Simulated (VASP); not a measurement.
# LiMg (Cm) in VASP: single point with r2SCAN

Aim: the single point of LiMg with r2SCAN.

Program: VASP 6.6.1. These are calculated values, not measurements. Logs are shortened: lines on timing, memory, paths and dates and some standing lists are left out, and cuts for length are marked.

**1. The cell of the first run**

The structure is monoclinic, space group Cm (No. 8). The conventional cell has a = 4.777 Å, b = 4.777 Å, c = 3.553 Å, α = 90.00°, β = 90.00°, γ = 90.00°. Li (site symmetry m) has 1 Mg at 1.73 Å within 2.3 Å. Within 2.3 Å of Mg (site symmetry m) lie 1 Li at 1.73 Å.

**2. Single point, r2SCAN (shortest bond scaled by 0.58)**

Contents of POSCAR:

```
LiMg
1.0
    3.3781850000      0.0000000000      0.0000000000
    0.0000000000      3.3781850000      0.0000000000
    0.0000000000      0.0000000000      3.5526100000
Li Mg
1 1
Direct
   -0.1050000000     -0.1050000000     -0.1050000000
    0.6050000000      0.6050000000      0.6050000000
```

Contents of INCAR.step1:

```
PREC = Accurate ; ENCUT = 520
ISMEAR = -1 ; SIGMA = 0.05
LREAL = False ; LASPH = True
NELM = 80 ; NBANDS = 10
GGA = PE ; ALGO = Normal
EDIFF = 1E-4 ; LWAVE = True
LCHARG = False
```

Contents of INCAR.step2:

```
PREC = Accurate ; ENCUT = 520
EDIFF = 1E-6 ; ISMEAR = -1
SIGMA = 0.05 ; LREAL = False
LASPH = True ; NELM = 80
ALGO = Normal ; ISIF = 2
LWAVE = False ; LCHARG = False
METAGGA = R2SCAN ; LMIXTAU = True
NBANDS = 10 ; ISTART = 1
```

Contents of KPOINTS:

```
regular mesh
0
Gamma
  9 9 9
```

Potentials or basis: VASP PAW PBE potentials, release 64 (Li_sv, Mg).

On the command line:

```
$ cat potpaw_PBE.64/Li_sv/POTCAR potpaw_PBE.64/Mg/POTCAR > POTCAR
$ cp INCAR.step1 INCAR
$ mpirun -np 1 vasp_std > vasp.out
$ cp INCAR.step2 INCAR
$ mpirun -np 1 vasp_std > vasp.out
```

OUTCAR:

```text
PREC = Accurate
   ENCUT = 520
   EDIFF = 1E-6
   ISMEAR = -1
   LREAL = False
   LASPH = True
   NELM = 80
   ISIF = 2
   METAGGA = R2SCAN
   ISTART = 1

 ion  position               nearest neighbor table
   1  0.895  0.895  0.895-   2 1.73   2 2.79   2 2.79   2 2.88
   2  0.605  0.605  0.605-   1 1.73   1 2.79   1 2.79   1 2.88

  LATTYP: Found a simple tetragonal cell.
 ALAT       =     3.3781850000
 C/A-ratio  =     1.0516327555

  Lattice vectors:

 A1 = (   3.3781850000,   0.0000000000,   0.0000000000)
 A2 = (   0.0000000000,   3.3781850000,   0.0000000000)
 A3 = (   0.0000000000,   0.0000000000,   3.5526100000)

Analysis of symmetry for initial positions (statically):
=====================================================================
 Subroutine PRICEL returns:
 Original cell was already a primitive cell.

 Routine SETGRP: Setting up the symmetry group for a
 simple tetragonal supercell.

 Subroutine GETGRP returns: Found  2 space group operations
 (whereof  2 operations were pure point group operations)
 out of a pool of 16 trial point group operations.

The static configuration has the point symmetry C_1h.

Analysis of symmetry for dynamics (positions and initial velocities):
=====================================================================
 Subroutine PRICEL returns:
 Original cell was already a primitive cell.

 Routine SETGRP: Setting up the symmetry group for a
 simple tetragonal supercell.

 Subroutine GETGRP returns: Found  2 space group operations
 (whereof  2 operations were pure point group operations)
 out of a pool of 16 trial point group operations.

The dynamic configuration has the point symmetry C_1h.

 Subroutine INISYM returns: Found  2 space group operations
 (whereof  2 operations are pure point group operations),
 and found     1 'primitive' translations

----------------------------------------------------------------------------------------

                                     Primitive cell

  volume of cell :      40.5429

  direct lattice vectors                    reciprocal lattice vectors
     3.378185000  0.000000000  0.000000000     0.296016944  0.000000000  0.000000000
     0.000000000  3.378185000  0.000000000     0.000000000  0.296016944  0.000000000
     0.000000000  0.000000000  3.552610000     0.000000000  0.000000000  0.281483191

  length of vectors
     3.378185000  3.378185000  3.552610000     0.296016944  0.296016944  0.281483191

  position of ions in fractional coordinates (direct lattice)
     0.895000000  0.895000000  0.895000000
     0.605000000  0.605000000  0.605000000

  ion indices of the primitive-cell ions
   primitive index   ion index
                 1           1
                 2           2

----------------------------------------------------------------------------------------

 KPOINTS: regular mesh

Automatic generation of k-mesh.
 Grid dimensions read from file:
 generate k-points for:    9    9    9

 Generating k-lattice:

  Cartesian coordinates                     Fractional coordinates (reciprocal lattice)
     0.032890772  0.000000000  0.000000000     0.111111111  0.000000000  0.000000000
     0.000000000  0.032890772  0.000000000     0.000000000  0.111111111  0.000000000
     0.000000000  0.000000000  0.031275910     0.000000000  0.000000000  0.111111111

  Length of vectors
     0.032890772  0.032890772  0.031275910

  Shift w.r.t. Gamma in fractional coordinates (k-lattice)
     0.000000000  0.000000000  0.000000000

 Subroutine IBZKPT returns following result:
 ===========================================

 Found    205 irreducible k-points:

 Following reciprocal coordinates:
            Coordinates               Weight
  0.000000  0.000000  0.000000      1.000000
  0.111111  0.000000  0.000000      4.000000
  0.222222  0.000000  0.000000      4.000000
  0.333333  0.000000  0.000000      4.000000
  0.444444  0.000000  0.000000      4.000000
  0.111111  0.111111  0.000000      2.000000
[... 16 lines left out ...]
 -0.333333  0.444444  0.000000      4.000000
  0.444444  0.444444  0.000000      2.000000
 [... further k-points ...]
   k-points           NKPTS =    205   k-points in BZ     NKDIM =    205   number of bands    NBANDS=     10
   number of dos      NEDOS =    301   number of ions     NIONS =      2
   total plane-waves  NPLWV =  21952
   dimension x,y,z NGX =    28 NGY =   28 NGZ =   28
   dimension x,y,z NGXF=    56 NGYF=   56 NGZF=   56
   ions per type =               1   1
   NGX,Y,Z   is equivalent  to a cutoff of  13.78, 13.78, 13.10 a.u.
   NGXF,Y,Z  is equivalent  to a cutoff of  27.56, 27.56, 26.21 a.u.
 SYSTEM =  unknown system
   PREC   = accura    normal or accurate (medium, high low for compatibility)
   ISTART =      1    job   : 0-new  1-cont  2-samecut
   ICHARG =      0    charge: 1-file 2-atom 10-const
   ISPIN  =      1    spin polarized calculation?
   LNONCOLLINEAR =      F non collinear calculations
   LSORBIT =      F    spin-orbit coupling
   LASPH  =      T    aspherical Exc in radial PAW
   ENCUT  =  520.0 eV  38.22 Ry    6.18 a.u.   6.28  6.28  6.61*2*pi/ulx,y,z
   NELM   =     80;   NELMIN=  2; NELMDL=  0     # of ELM steps
   EDIFF  = 0.1E-05   stopping-criterion for ELM
   LREAL  =      F    real-space projection
   EDIFFG = 0.1E-04   stopping-criterion for IOM
   NSW    =      0    number of steps for IOM
   IBRION =     -1    ionic relax: 0-MD 1-quasi-New 2-CG
   NFREE  =      0    steps in history (QN), initial steepest desc. (CG)
   ISIF   =      2    stress and relaxation
   ISYM   =      2    0-nonsym 1-usesym 2-fastsym
   POTIM  = 0.5000    time-step for ionic-motion
   TEBEG  =    0.0;   TEEND  =   0.0 temperature during run
   PSTRESS=    0.0 pullay stress
   NELECT =       5.0000    total number of electrons
   NUPDOWN=      -1.0000    fix difference up-down
   EMIN   =  10.00;   EMAX   =-10.00  energy-range for DOS
   EFERMI =   0.00;   METHOD = LEGACY
   ISMEAR =    -1;   SIGMA  =   0.05  broadening in eV -4-tet -1-fermi 0-gaus
   EFERMI_NEDOS =   21; number of points for ismear=-14 and -15
   IALGO  =     38    algorithm
   IMIX   =      4    mixing-type and parameters
     AMIX     =   0.40;   BMIX     =  1.00
     AMIX_MAG =   1.60;   BMIX_MAG =  1.00
  volume/ion in A,a.u.               =      20.27       136.80
  Fermi-wavevector in a.u.,A,eV,Ry     =   0.814879  1.539899  9.034657  0.664029
  Thomas-Fermi vector in A             =   1.924866
   LORBIT       =      0    0 simple, 1 ext, 2 COOP (PROOUT), +10 PAW based schemes
   METAGGA = R2SCAN    functional components
   LHFCALC =     F    Hartree Fock is set to
   AEXX    =    0.0000 exact exchange contribution
   IVDW    =     0    specifies the selected vdW correction
   LEPSILON=     F    determine dielectric tensor
   LRPA    =     F    only Hartree local field effects (RPA)
 non-spin polarized calculation
  energy-cutoff  :      520.00
  volume of cell :       40.54
 maximum number of plane-waves:      1106
 NGX is ok and might be reduce to    28
   NGX = 13   NGY = 13   NGZ = 13

 number of electron       4.9999999 magnetization

 Free energy of the ion-electron system (eV)
  ---------------------------------------------------
  ext. energy  EPLUGINS =         0.00000000
  ---------------------------------------------------
  free energy    TOTEN  =        -3.86404264 eV

  energy without entropy =       -3.85621732  energy(sigma->0) =       -3.86012998

 E-fermi :   1.6675     XC(G=0):  -8.4150

 val. band max:        1.6645794871   @ k =  -0.1111   0.3333   0.0000
 cond. band min:       1.6884092379   @ k =  -0.1111   0.3333   0.1111
 fundamental gap:      0.0238297509
 Fermi energy:         1.6674617518

 k-point     1 :       0.0000    0.0000    0.0000
  band No.  band energies     occupation
      1     -47.8310      2.00000
      2      -4.0094      2.00000
      3       6.0754      0.00000
      4       6.7496      0.00000
      5       7.4288      0.00000
      6       8.3531      0.00000
      7       8.7038      0.00000
      8      11.6706      0.00000
      9      18.8079      0.00000
     10      18.8682      0.00000

 k-point     2 :       0.1111    0.0000    0.0000
  band No.  band energies     occupation
      1     -47.8310      2.00000
      2      -3.8596      2.00000
      3       5.2321      0.00000
      4       6.3567      0.00000
      5       7.6218      0.00000
      6       8.2930      0.00000
      7       9.9447      0.00000
      8      12.1332      0.00000
      9      17.2114      0.00000
     10      17.5194      0.00000

 k-point     3 :       0.2222    0.0000    0.0000
  band No.  band energies     occupation
      1     -47.8303      2.00000
      2      -3.4133      2.00000
      3       3.2894      0.00000
      4       6.7716      0.00000
      5       8.0412      0.00000
      6       8.6749      0.00000
      7      10.6363      0.00000
      8      13.6421      0.00000
      9      15.2424      0.00000
     10      15.5594      0.00000

 k-point     4 :       0.3333    0.0000    0.0000
  band No.  band energies     occupation
      1     -47.8296      2.00000
      2      -2.6881      2.00000
      3       1.4899      1.94424
      4       7.4390      0.00000
      5       8.6662      0.00000
      6       9.2973      0.00000
      7      10.7417      0.00000
      8      13.3314      0.00000
      9      13.5589      0.00000
     10      14.6668      0.00000
[... 222 lines left out ...]
 k-point    22 :       0.4444    0.3333    0.0000
  band No.  band energies     occupation
      1     -47.8276      2.00000
      2      -0.3344      2.00000
      3       0.8603      2.00000
      4       4.3822      0.00000
      5       5.5747      0.00000
      6       9.9272      0.00000
      7      11.6228      0.00000
      8      12.8961      0.00000
      9      13.6531      0.00000
     10      15.4704      0.00000

 k-point    23 :      -0.3333    0.4444    0.0000
  band No.  band energies     occupation
      1     -47.8276      2.00000
      2      -0.4838      2.00000
      3       1.1928      1.99985
      4       3.9279      0.00000
      5       5.8843      0.00000
      6       9.9490      0.00000
      7      11.3499      0.00000
      8      13.0443      0.00000
      9      13.6484      0.00000
     10      15.4309      0.00000

 k-point    24 :       0.4444    0.4444    0.0000
  band No.  band energies     occupation
      1     -47.8272      2.00000
      2       0.6930      2.00000
      3       1.0131      2.00000
      4       3.3249      0.00000
      5       4.3907      0.00000
      6      10.4706      0.00000
      7      12.3369      0.00000
      8      12.6554      0.00000
      9      14.5052      0.00000
     10      14.5481      0.00000

 [... further k-points ...]

------------------------ aborting loop because EDIFF is reached ----------------------------------------

  FORCE on cell =-STRESS in cart. coord.  units (eV):
  Direction    XX          YY          ZZ          XY          YZ          ZX
  --------------------------------------------------------------------------------------
  -------------------------------------------------------------------------------------
  Total        2.3590370      2.3590370      2.7451398      2.3568807      2.6921953      2.6921413
  in kB       93.2246899     93.2246899    108.4827427     93.1394766    106.3904747    106.3883412
  external PRESSURE =      98.3107075 kB  Pullay stress =       0.0000000 kB

 VOLUME and BASIS-vectors are now :
 -----------------------------------------------------------------------------
  energy-cutoff  :      520.00
  volume of cell :       40.54
      direct lattice vectors                 reciprocal lattice vectors
     3.378185000  0.000000000  0.000000000     0.296016944  0.000000000  0.000000000
     0.000000000  3.378185000  0.000000000     0.000000000  0.296016944  0.000000000
     0.000000000  0.000000000  3.552610000     0.000000000  0.000000000  0.281483191

 POSITION                                       TOTAL-FORCE (eV/Angst)
 -----------------------------------------------------------------------------------
      3.02348      3.02348      3.17959         3.447071      3.447071      3.766668
      2.04380      2.04380      2.14933        -3.447071     -3.447071     -3.766668
 -----------------------------------------------------------------------------------
    total drift:                               -0.003190     -0.003190      0.015118

  FREE ENERGIE OF THE ION-ELECTRON SYSTEM (eV)
  ---------------------------------------------------
  free  energy   TOTEN  =        -3.8640426446 eV

  energy  without entropy=       -3.8562173190  energy(sigma->0) =       -3.86012998
```

Run time: 2.3 min. Hardware: 1 thread of Intel Xeon 6975P-C (Granite Rapids), shared host; peak memory 0.22 GiB.

What came out:

```
Free energy            : -3.8640 eV
Largest force          : 6.161 eV/Å
Band gap on the k mesh : zero (an odd number of electrons rules out a gap without spin polarisation)
```

Forces in eV/Å, atoms in the order of the input:
```
Li   3.447  3.447  3.767
Mg  -3.447 -3.447 -3.767
```

Caveat: the cell differs from its parent crystal (shortest bond scaled by 0.58); the cutoff is under 1.25 times the usual one of these potentials, so pressure, stress and relaxed cells hold a basis-set (Pulay) error; atoms lie so close that the PAW spheres overlap strongly, which falsifies energies and pressures; the PAW data sets were made with another functional, which shifts forces and pressure a little.
